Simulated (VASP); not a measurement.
# TbSe (Fm-3m) in VASP: notebook

The runs below take TbSe through single point, with LDA.

All numbers are computed with VASP 6.6.1; they aren't measurements. Logs are shortened: lines on timing, memory, paths and dates and some standing lists are left out, and cuts for length are marked.

## (1) The structure

The structure is cubic, space group Fm-3m (No. 225). The conventional cell has a = 5.741 Å, b = 5.741 Å, c = 5.741 Å, α = 90.00°, β = 90.00°, γ = 90.00°. Tb (site symmetry m-3m) is surrounded by 6 Se at 2.87 Å. Se (site symmetry m-3m) has 6 Tb at 2.87 Å as nearest neighbours.

## (2) Single point, LDA, collinear spin, ferromagnetic start

INCAR

```
PREC     = Low            # precision mode
ENCUT    = 460            # plane-wave cutoff, eV
EDIFF    = 1E-6           # SCF threshold, eV
ISMEAR   = 0              # smearing method
SIGMA    = 0.05           # smearing width, eV
LREAL    = F              # projectors in reciprocal space
LASPH    = T              # aspherical terms in the spheres
NELM     = 100            # most SCF steps
ALGO     = Normal         # electronic algorithm
ISIF     = 2              # what is computed and relaxed
LWAVE    = F              # write WAVECAR
LCHARG   = F              # write CHGCAR
ISPIN    = 2              # spin polarisation
MAGMOM   = 6 0            # initial moments
LORBIT   = 11             # projections on sites
LMAXMIX  = 6              # l up to which the mixer works
GGA      = CA             # functional
ADDGRID  = F
```

KPOINTS

```
Automatic mesh
0
Gamma
  5 5 5
```

POSCAR

```
TbSe
1.0
    0.0000000000      2.8705000000      2.8705000000
    2.8705000000      0.0000000000      2.8705000000
    2.8705000000      2.8705000000      0.0000000000
Tb Se
1 1
Direct
    0.0000000000      0.0000000000      0.0000000000
    0.5000000000      0.5000000000      0.5000000000
```

Potentials or basis: VASP PAW PBE potentials, release 64 (Tb, Se).

Started as:

```
cat potpaw_PBE.64/Tb/POTCAR potpaw_PBE.64/Se/POTCAR > POTCAR
mpirun -np 1 vasp_std > vasp.out
```

OUTCAR:

```text
PREC = Low
   ENCUT = 460
   EDIFF = 1E-6
   ISMEAR = 0
   LREAL = F
   LASPH = T
   NELM = 100
   ISIF = 2
   ISPIN = 2
   LORBIT = 11
   GGA = CA

 Found     10 irreducible k-points:

 Following reciprocal coordinates:
            Coordinates               Weight
  0.000000  0.000000  0.000000      1.000000
  0.200000  0.000000  0.000000      8.000000
  0.400000  0.000000  0.000000      8.000000
  0.200000  0.200000  0.000000      6.000000
  0.400000  0.200000  0.000000     24.000000
 -0.400000  0.200000  0.000000     24.000000
   k-points           NKPTS =     10   k-points in BZ     NKDIM =     10   number of bands    NBANDS=     19
   number of dos      NEDOS =    301   number of ions     NIONS =      2
   total plane-waves  NPLWV =  13824
   dimension x,y,z NGX =    24 NGY =   24 NGZ =   24
   dimension x,y,z NGXF=    28 NGYF=   28 NGZF=   28
   ions per type =               1   1
   NGX,Y,Z   is equivalent  to a cutoff of   9.83,  9.83,  9.83 a.u.
   NGXF,Y,Z  is equivalent  to a cutoff of  11.47, 11.47, 11.47 a.u.
 SYSTEM =  unknown system
   PREC   = low       normal or accurate (medium, high low for compatibility)
   ISTART =      0    job   : 0-new  1-cont  2-samecut
   ICHARG =      2    charge: 1-file 2-atom 10-const
   ISPIN  =      2    spin polarized calculation?
   LNONCOLLINEAR =      F non collinear calculations
   LSORBIT =      F    spin-orbit coupling
   LASPH  =      T    aspherical Exc in radial PAW
   ENCUT  =  460.0 eV  33.81 Ry    5.81 a.u.   7.10  7.10  7.10*2*pi/ulx,y,z
   NELM   =    100;   NELMIN=  2; NELMDL= -5     # of ELM steps
   EDIFF  = 0.1E-05   stopping-criterion for ELM
[... 8 lines left out ...]
   TEBEG  =    0.0;   TEEND  =   0.0 temperature during run
   PSTRESS=    0.0 pullay stress
   NELECT =      25.0000    total number of electrons
   NUPDOWN=      -1.0000    fix difference up-down
   EMIN   =  10.00;   EMAX   =-10.00  energy-range for DOS
   EFERMI =   0.00;   METHOD = LEGACY
   ISMEAR =     0;   SIGMA  =   0.05  broadening in eV -4-tet -1-fermi 0-gaus
   EFERMI_NEDOS =   21; number of points for ismear=-14 and -15
   IALGO  =     38    algorithm
   IMIX   =      4    mixing-type and parameters
     AMIX     =   0.40;   BMIX     =  1.00
     AMIX_MAG =   1.60;   BMIX_MAG =  1.00
  volume/ion in A,a.u.               =      23.65       159.61
  Fermi-wavevector in a.u.,A,eV,Ry     =   1.323591  2.501225 23.835969  1.751894
  Thomas-Fermi vector in A             =   2.453188
   LORBIT       =     11    0 simple, 1 ext, 2 COOP (PROOUT), +10 PAW based schemes
   GGA     = CA    functional components
   LHFCALC =     F    Hartree Fock is set to
   AEXX    =    0.0000 exact exchange contribution
   IVDW    =     0    specifies the selected vdW correction
   LEPSILON=     F    determine dielectric tensor
   LRPA    =     F    only Hartree local field effects (RPA)
 spin polarized calculation
 Gauss-broadening in eV      SIGMA  =   0.05
  energy-cutoff  :      460.00
  volume of cell :       47.30
 maximum number of plane-waves:      1073
   NGX = 15   NGY = 15   NGZ = 15

 number of electron      25.0000088 magnetization       5.6078883

 Free energy of the ion-electron system (eV)
  ---------------------------------------------------
  ext. energy  EPLUGINS =         0.00000000
  ---------------------------------------------------
  free energy    TOTEN  =       -17.83063506 eV

  energy without entropy =      -17.80722265  energy(sigma->0) =      -17.81892886

 E-fermi :   4.9409     XC(G=0): -10.8506

 val. band max:        4.9333368142   @ k =   0.4000   0.2000   0.0000
 cond. band min:       4.9439595425   @ k =  -0.4000   0.2000   0.0000
 fundamental gap:      0.0106227283
 Fermi energy:         4.9409047720

 spin component 1

 k-point     1 :       0.0000    0.0000    0.0000
  band No.  band energies     occupation
      1     -40.9528      1.00000
      2     -17.7619      1.00000
      3     -17.7619      1.00000
      4     -17.7619      1.00000
      5      -9.7244      1.00000
      6       0.6997      1.00000
[... 11 lines left out ...]
     18       5.2760      0.00000
     19       6.1361      0.00000

 k-point     2 :       0.2000    0.0000    0.0000
  band No.  band energies     occupation
      1     -40.9480      1.00000
      2     -17.8917      1.00000
      3     -17.7696      1.00000
      4     -17.7696      1.00000
      5      -9.3465      1.00000
      6       0.2078      1.00000
[... 11 lines left out ...]
     18       5.9989      0.00000
     19       7.9150      0.00000

 k-point     3 :       0.4000    0.0000    0.0000
  band No.  band energies     occupation
      1     -40.9404      1.00000
      2     -18.0882      1.00000
      3     -17.7820      1.00000
      4     -17.7820      1.00000
      5      -8.6781      1.00000
      6      -1.2001      1.00000
[... 11 lines left out ...]
     18       7.5937      0.00000
     19       8.9579      0.00000

 k-point     4 :       0.2000    0.2000    0.0000
  band No.  band energies     occupation
      1     -40.9465      1.00000
      2     -17.8753      1.00000
      3     -17.7966      1.00000
      4     -17.7966      1.00000
      5      -9.3164      1.00000
      6      -0.0081      1.00000
[... 11 lines left out ...]
     18       6.7048      0.00000
     19       7.1007      0.00000

 k-point     5 :       0.4000    0.2000    0.0000
  band No.  band energies     occupation
      1     -40.9398      1.00000
      2     -18.0089      1.00000
      3     -17.8233      1.00000
      4     -17.8152      1.00000
      5      -8.9318      1.00000
      6      -0.5648      1.00000
[... 11 lines left out ...]
     18       8.0228      0.00000
     19       8.6879      0.00000

 k-point     6 :      -0.4000    0.2000    0.0000
  band No.  band energies     occupation
      1     -40.9373      1.00000
      2     -18.0593      1.00000
      3     -17.8612      1.00000
      4     -17.7999      1.00000
      5      -8.7040      1.00000
      6      -0.9160      1.00000
[... 11 lines left out ...]
     18       7.8068      0.00000
     19       9.1577      0.00000

 [... further k-points ...]

 spin component 2

 k-point     1 :       0.0000    0.0000    0.0000
  band No.  band energies     occupation
      1     -38.6834      1.00000
      2     -16.1146      1.00000
      3     -16.1146      1.00000
      4     -16.1145      1.00000
      5      -9.6969      1.00000
      6       2.2103      1.00000
[... 11 lines left out ...]
     18       5.6288      0.00000
     19       6.2177      0.00000

 k-point     2 :       0.2000    0.0000    0.0000
  band No.  band energies     occupation
      1     -38.6773      1.00000
      2     -16.2945      1.00000
      3     -16.1235      1.00000
      4     -16.1235      1.00000
      5      -9.2755      1.00000
      6       0.6225      1.00000
[... 11 lines left out ...]
     18       6.4667      0.00000
     19       8.3847      0.00000

 k-point     3 :       0.4000    0.0000    0.0000
  band No.  band energies     occupation
      1     -38.6674      1.00000
      2     -16.5573      1.00000
      3     -16.1380      1.00000
      4     -16.1380      1.00000
      5      -8.5511      1.00000
      6      -1.0914      1.00000
[... 11 lines left out ...]
     18       8.1458      0.00000
     19       9.3104      0.00000

 k-point     4 :       0.2000    0.2000    0.0000
  band No.  band energies     occupation
      1     -38.6753      1.00000
      2     -16.2717      1.00000
      3     -16.1583      1.00000
      4     -16.1583      1.00000
      5      -9.2505      1.00000
      6       0.2189      1.00000
[... 11 lines left out ...]
     18       7.0506      0.00000
     19       7.6076      0.00000

 k-point     5 :       0.4000    0.2000    0.0000
  band No.  band energies     occupation
      1     -38.6667      1.00000
      2     -16.4469      1.00000
      3     -16.1915      1.00000
      4     -16.1811      1.00000
      5      -8.8499      1.00000
      6      -0.4256      1.00000
[... 11 lines left out ...]
     18       8.5068      0.00000
     19       9.1798      0.00000

 k-point     6 :      -0.4000    0.2000    0.0000
  band No.  band energies     occupation
      1     -38.6634      1.00000
      2     -16.5145      1.00000
      3     -16.2402      1.00000
      4     -16.1606      1.00000
      5      -8.6055      1.00000
      6      -0.7969      1.00000
[... 11 lines left out ...]
     18       8.3887      0.00000
     19       9.6828      0.00000

 [... further k-points ...]
[... 5 lines left out ...]
  --------------------------------------------------------------------------------------
  -------------------------------------------------------------------------------------
  Total       -0.9110926     -0.9110926     -0.9110926     -0.0000000      0.0000000      0.0000000
  in kB      -30.8581909    -30.8581909    -30.8581909     -0.0000000      0.0000000      0.0000000
  external PRESSURE =     -30.8581909 kB  Pullay stress =       0.0000000 kB

 VOLUME and BASIS-vectors are now :
 -----------------------------------------------------------------------------
  energy-cutoff  :      460.00
  volume of cell :       47.30
      direct lattice vectors                 reciprocal lattice vectors
     0.000000000  2.870500000  2.870500000    -0.174185682  0.174185682  0.174185682
     2.870500000  0.000000000  2.870500000     0.174185682 -0.174185682  0.174185682
     2.870500000  2.870500000  0.000000000     0.174185682  0.174185682 -0.174185682

 POSITION                                       TOTAL-FORCE (eV/Angst)
 -----------------------------------------------------------------------------------
      0.00000      0.00000      0.00000         0.000000      0.000000      0.000000
      2.87050      2.87050      2.87050        -0.000000     -0.000000     -0.000000
 -----------------------------------------------------------------------------------
    total drift:                               -0.000000      0.000000      0.000000

  FREE ENERGIE OF THE ION-ELECTRON SYSTEM (eV)
  ---------------------------------------------------
  free  energy   TOTEN  =       -17.8306350628 eV

  energy  without entropy=      -17.8072226530  energy(sigma->0) =      -17.81892886

 total charge

# of ion       s       p       d       f       tot
--------------------------------------------------
    1        2.020   5.620   0.497   8.222  16.358
    2        1.437   2.472   0.041   0.000   3.949
--------------------------------------------------
tot          3.457   8.091   0.537   8.222  20.308

 magnetization (x)

# of ion       s       p       d       f       tot
--------------------------------------------------
    1       -0.003  -0.046   0.032   5.565   5.547
    2       -0.002  -0.010  -0.003   0.000  -0.015
--------------------------------------------------
tot         -0.005  -0.057   0.029   5.565   5.532
```

It took 11 s on 1 thread of Intel Xeon 6975P-C (Granite Rapids), shared host; peak memory 0.13 GiB.

The run converged, but some of its settings lie outside the range that counts as converged, so its numbers aren't taken as properties of the crystal.

What came out:

| Property | Result |
| --- | --- |
| Free energy | -17.8306 eV |
| Pressure | -3.1 GPa |
| Band gap on the k mesh | none (metal or under the smearing width) |
| Net moment | 5.61 μB per cell |
| Site moments | Tb +5.55; Se -0.01 μB |
| Valence electrons inside the program's atomic spheres | Tb 16.36; Se 3.95 |

Caveat: the k mesh is coarse (spacing up to 0.38 Å⁻¹), so the values aren't converged; the magnetic or orbital state may not be the lowest; the PAW data sets were made with another functional, which shifts forces and pressure a little; spin-orbit coupling is left out, which moves the levels of the heavy elements; without U or exact exchange the f levels are misplaced, which can shift volumes.

(Part 1 of 2 ends here.)
